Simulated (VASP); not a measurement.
# YHg (Pm-3m) in VASP: notebook, part 2 of 2

VASP 6.6.1. Earlier steps stand in the parts before.

### 4 Single point, r2SCAN

This run uses another cell than the first one, of 24.92 Å³/atom.

POSCAR

```
YHg
1.0
    3.6802996700      0.0000000000      0.0000000000
    0.0000000000      3.6802996700      0.0000000000
    0.0000000000      0.0000000000      3.6802996700
Y Hg
1 1
Direct
    0.5000000000      0.5000000000      0.5000000000
    0.0000000000      0.0000000000      0.0000000000
```

INCAR.step1

```
SYSTEM = YHg
ALGO = Normal
EDIFF = 1E-4
ENCUT = 520
GGA = PE
ISMEAR = -1
LASPH = .TRUE.
LCHARG = .FALSE.
LREAL = .FALSE.
LWAVE = .TRUE.
NBANDS = 18
NELM = 60
PREC = Accurate
SIGMA = 0.1
```

INCAR.step2

```
SYSTEM = YHg
ALGO = Normal
EDIFF = 1E-7
ENCUT = 520
ISIF = 2
ISMEAR = -1
ISTART = 1
LASPH = .TRUE.
LCHARG = .FALSE.
LMIXTAU = .TRUE.
LREAL = .FALSE.
LWAVE = .FALSE.
METAGGA = R2SCAN
NBANDS = 18
NELM = 60
PREC = Accurate
SIGMA = 0.1
```

KPOINTS

```
k-points
0
G
  9 9 9
  0 0 0
```

Potentials or basis: VASP PAW PBE potentials, release 64 (Y_sv, Hg).

The run is started by

```
$ cat potpaw_PBE.64/Y_sv/POTCAR potpaw_PBE.64/Hg/POTCAR > POTCAR
$ cp INCAR.step1 INCAR
$ mpirun -np 1 vasp_std > vasp.out
$ cp INCAR.step2 INCAR
$ mpirun -np 1 vasp_std > vasp.out
```

OUTCAR:

```text
SYSTEM = YHg
   EDIFF = 1E-7
   ENCUT = 520
   ISIF = 2
   ISMEAR = -1
   ISTART = 1
   LASPH = .TRUE.
   LREAL = .FALSE.
   METAGGA = R2SCAN
   NELM = 60
   PREC = Accurate

 ion  position               nearest neighbor table
   1  0.500  0.500  0.500-   2 3.19   2 3.19   2 3.19   2 3.19   2 3.19   2 3.19   2 3.19   2 3.19

   2  0.000  0.000  0.000-   1 3.19   1 3.19   1 3.19   1 3.19   1 3.19   1 3.19   1 3.19   1 3.19

  LATTYP: Found a simple cubic cell.
 ALAT       =     3.6802996700

  Lattice vectors:

 A1 = (   3.6802996700,   0.0000000000,   0.0000000000)
 A2 = (   0.0000000000,   3.6802996700,   0.0000000000)
 A3 = (   0.0000000000,   0.0000000000,   3.6802996700)

Analysis of symmetry for initial positions (statically):
=====================================================================
 Subroutine PRICEL returns:
 Original cell was already a primitive cell.

 Routine SETGRP: Setting up the symmetry group for a
 simple cubic supercell.

 Subroutine GETGRP returns: Found 48 space group operations
 (whereof 48 operations were pure point group operations)
 out of a pool of 48 trial point group operations.

The static configuration has the point symmetry O_h .

Analysis of symmetry for dynamics (positions and initial velocities):
=====================================================================
 Subroutine PRICEL returns:
 Original cell was already a primitive cell.

 Routine SETGRP: Setting up the symmetry group for a
 simple cubic supercell.

 Subroutine GETGRP returns: Found 48 space group operations
 (whereof 48 operations were pure point group operations)
 out of a pool of 48 trial point group operations.

The dynamic configuration has the point symmetry O_h .

 Subroutine INISYM returns: Found 48 space group operations
 (whereof 48 operations are pure point group operations),
 and found     1 'primitive' translations

----------------------------------------------------------------------------------------

                                     Primitive cell

  volume of cell :      49.8482

  direct lattice vectors                    reciprocal lattice vectors
     3.680299670  0.000000000  0.000000000     0.271717004  0.000000000  0.000000000
     0.000000000  3.680299670  0.000000000     0.000000000  0.271717004  0.000000000
     0.000000000  0.000000000  3.680299670     0.000000000  0.000000000  0.271717004

  length of vectors
     3.680299670  3.680299670  3.680299670     0.271717004  0.271717004  0.271717004

  position of ions in fractional coordinates (direct lattice)
     0.500000000  0.500000000  0.500000000
     0.000000000  0.000000000  0.000000000

  ion indices of the primitive-cell ions
   primitive index   ion index
                 1           1
                 2           2

----------------------------------------------------------------------------------------

 KPOINTS: k-points

Automatic generation of k-mesh.
 Grid dimensions read from file:
 generate k-points for:    9    9    9

 Generating k-lattice:

  Cartesian coordinates                     Fractional coordinates (reciprocal lattice)
     0.030190778  0.000000000  0.000000000     0.111111111  0.000000000  0.000000000
     0.000000000  0.030190778  0.000000000     0.000000000  0.111111111  0.000000000
     0.000000000  0.000000000  0.030190778     0.000000000  0.000000000  0.111111111

  Length of vectors
     0.030190778  0.030190778  0.030190778

  Shift w.r.t. Gamma in fractional coordinates (k-lattice)
     0.000000000  0.000000000  0.000000000

 Subroutine IBZKPT returns following result:
 ===========================================

 Found     35 irreducible k-points:

 Following reciprocal coordinates:
            Coordinates               Weight
  0.000000  0.000000  0.000000      1.000000
  0.111111  0.000000  0.000000      6.000000
  0.222222  0.000000  0.000000      6.000000
  0.333333  0.000000  0.000000      6.000000
  0.444444  0.000000  0.000000      6.000000
  0.111111  0.111111  0.000000     12.000000
[... 16 lines left out ...]
  0.333333  0.333333  0.111111     24.000000
  0.444444  0.333333  0.111111     48.000000
 [... further k-points ...]
   k-points           NKPTS =     35   k-points in BZ     NKDIM =     35   number of bands    NBANDS=     18
   number of dos      NEDOS =    301   number of ions     NIONS =      2
   total plane-waves  NPLWV =  21952
   dimension x,y,z NGX =    28 NGY =   28 NGZ =   28
   dimension x,y,z NGXF=    56 NGYF=   56 NGZF=   56
   ions per type =               1   1
   NGX,Y,Z   is equivalent  to a cutoff of  12.65, 12.65, 12.65 a.u.
   NGXF,Y,Z  is equivalent  to a cutoff of  25.30, 25.30, 25.30 a.u.
 SYSTEM =  YHg
   PREC   = accura    normal or accurate (medium, high low for compatibility)
   ISTART =      1    job   : 0-new  1-cont  2-samecut
   ICHARG =      0    charge: 1-file 2-atom 10-const
   ISPIN  =      1    spin polarized calculation?
   LNONCOLLINEAR =      F non collinear calculations
   LSORBIT =      F    spin-orbit coupling
   LASPH  =      T    aspherical Exc in radial PAW
   ENCUT  =  520.0 eV  38.22 Ry    6.18 a.u.   6.84  6.84  6.84*2*pi/ulx,y,z
   NELM   =     60;   NELMIN=  2; NELMDL=  0     # of ELM steps
   EDIFF  = 0.1E-06   stopping-criterion for ELM
   LREAL  =      F    real-space projection
   EDIFFG = 0.1E-05   stopping-criterion for IOM
   NSW    =      0    number of steps for IOM
   IBRION =     -1    ionic relax: 0-MD 1-quasi-New 2-CG
   NFREE  =      0    steps in history (QN), initial steepest desc. (CG)
   ISIF   =      2    stress and relaxation
   ISYM   =      2    0-nonsym 1-usesym 2-fastsym
   POTIM  = 0.5000    time-step for ionic-motion
   TEBEG  =    0.0;   TEEND  =   0.0 temperature during run
   PSTRESS=    0.0 pullay stress
   NELECT =      23.0000    total number of electrons
   NUPDOWN=      -1.0000    fix difference up-down
   EMIN   =  10.00;   EMAX   =-10.00  energy-range for DOS
   EFERMI =   0.00;   METHOD = LEGACY
   ISMEAR =    -1;   SIGMA  =   0.10  broadening in eV -4-tet -1-fermi 0-gaus
   EFERMI_NEDOS =   21; number of points for ismear=-14 and -15
   IALGO  =     38    algorithm
   IMIX   =      4    mixing-type and parameters
     AMIX     =   0.40;   BMIX     =  1.00
     AMIX_MAG =   1.60;   BMIX_MAG =  1.00
  volume/ion in A,a.u.               =      24.92       168.20
  Fermi-wavevector in a.u.,A,eV,Ry     =   1.265030  2.390561 21.773426  1.600302
  Thomas-Fermi vector in A             =   2.398305
   LORBIT       =      0    0 simple, 1 ext, 2 COOP (PROOUT), +10 PAW based schemes
   METAGGA = R2SCAN    functional components
   LHFCALC =     F    Hartree Fock is set to
   AEXX    =    0.0000 exact exchange contribution
   IVDW    =     0    specifies the selected vdW correction
   LEPSILON=     F    determine dielectric tensor
   LRPA    =     F    only Hartree local field effects (RPA)
 non-spin polarized calculation
  energy-cutoff  :      520.00
  volume of cell :       49.85
 maximum number of plane-waves:      1357
 NGX is ok and might be reduce to    28
   NGX = 13   NGY = 13   NGZ = 13

 number of electron      23.0000002 magnetization

 Free energy of the ion-electron system (eV)
  ---------------------------------------------------
  ext. energy  EPLUGINS =         0.00000000
  ---------------------------------------------------
  free energy    TOTEN  =       -70.87707370 eV

  energy without entropy =      -70.83079511  energy(sigma->0) =      -70.85393440

 E-fermi :   4.1028     XC(G=0): -11.3873

 val. band max:        4.0739239216   @ k =   0.2222   0.2222   0.2222
 cond. band min:       4.1077769170   @ k =   0.2222   0.2222   0.1111
 fundamental gap:      0.0338529954
 Fermi energy:         4.1027723811

 k-point     1 :       0.0000    0.0000    0.0000
  band No.  band energies     occupation
      1     -40.7323      2.00000
      2     -19.9509      2.00000
      3     -19.9509      2.00000
      4     -19.9509      2.00000
      5      -4.3741      2.00000
      6      -4.1406      2.00000
[... 10 lines left out ...]
     17       8.6699      0.00000
     18       8.6699      0.00000
[... 463 lines left out ...]
 k-point    24 :       0.4444    0.3333    0.1111
  band No.  band energies     occupation
      1     -40.7020      2.00000
      2     -20.1676      2.00000
      3     -20.1067      2.00000
      4     -19.9410      2.00000
      5      -4.0139      2.00000
      6      -3.8846      2.00000
[... 10 lines left out ...]
     17       9.4191      0.00000
     18      11.7042      0.00000

 [... further k-points ...]

------------------------ aborting loop because EDIFF is reached ----------------------------------------

  FORCE on cell =-STRESS in cart. coord.  units (eV):
  Direction    XX          YY          ZZ          XY          YZ          ZX
  --------------------------------------------------------------------------------------
  -------------------------------------------------------------------------------------
  Total        0.4804011      0.4804011      0.4804011      0.0000000     -0.0000000      0.0000000
  in kB       15.4406296     15.4406296     15.4406296      0.0000000     -0.0000000      0.0000000
  external PRESSURE =      15.4406296 kB  Pullay stress =       0.0000000 kB

 VOLUME and BASIS-vectors are now :
 -----------------------------------------------------------------------------
  energy-cutoff  :      520.00
  volume of cell :       49.85
      direct lattice vectors                 reciprocal lattice vectors
     3.680299670  0.000000000  0.000000000     0.271717004  0.000000000  0.000000000
     0.000000000  3.680299670  0.000000000     0.000000000  0.271717004  0.000000000
     0.000000000  0.000000000  3.680299670     0.000000000  0.000000000  0.271717004

 POSITION                                       TOTAL-FORCE (eV/Angst)
 -----------------------------------------------------------------------------------
      1.84015      1.84015      1.84015         0.000000      0.000000      0.000000
      0.00000      0.00000      0.00000         0.000000      0.000000      0.000000
 -----------------------------------------------------------------------------------
    total drift:                               -0.000000      0.000000      0.000000

  FREE ENERGIE OF THE ION-ELECTRON SYSTEM (eV)
  ---------------------------------------------------
  free  energy   TOTEN  =       -70.8770737027 eV

  energy  without entropy=      -70.8307951060  energy(sigma->0) =      -70.85393440
```

Wall time 2.3 min (1 thread of Intel Xeon 8259CL, shared host); peak memory 0.2 GiB.

What came out:

* Free energy: -70.8771 eV
* Pressure: 1.5 GPa
* Band gap on the k mesh: zero (an odd number of electrons rules out a gap without spin polarisation)

Levels at points of the mesh, in eV from the Fermi level:
```csv
k point,band 9,band 10,band 11,band 12,band 13,band 14
"(0.00, 0.00, 0.00)",-7.61,-7.61,0.41,0.41,4.06,4.06
```

Caveat: the PAW data sets were made with another functional, which shifts forces and pressure a little; spin-orbit coupling is left out, which moves the levels of the heavy elements.

### 5 Summary

```csv
cell,gap on the mesh (eV),pressure (GPa)
"a = 3.630 Å, 2 atoms",none,5.2
"a = 3.655 Å, 2 atoms",none,3.3
"a = 3.680 Å, 2 atoms",none,1.5
```

Alike in all rows: task single point; level r2SCAN; potentials or basis VASP PAW PBE potentials, release 64 (Y_sv, Hg); no spin polarisation; k mesh 9 × 9 × 9; cutoff (eV) 520; smearing fermi-dirac 0.1 eV.

Caveats: the PAW data sets were made with another functional, which shifts forces and pressure a little; spin-orbit coupling is left out, which moves the levels of the heavy elements; the cell stands under pressure (at least some runs).

Absolute energies hang on the potentials; compare differences alone.
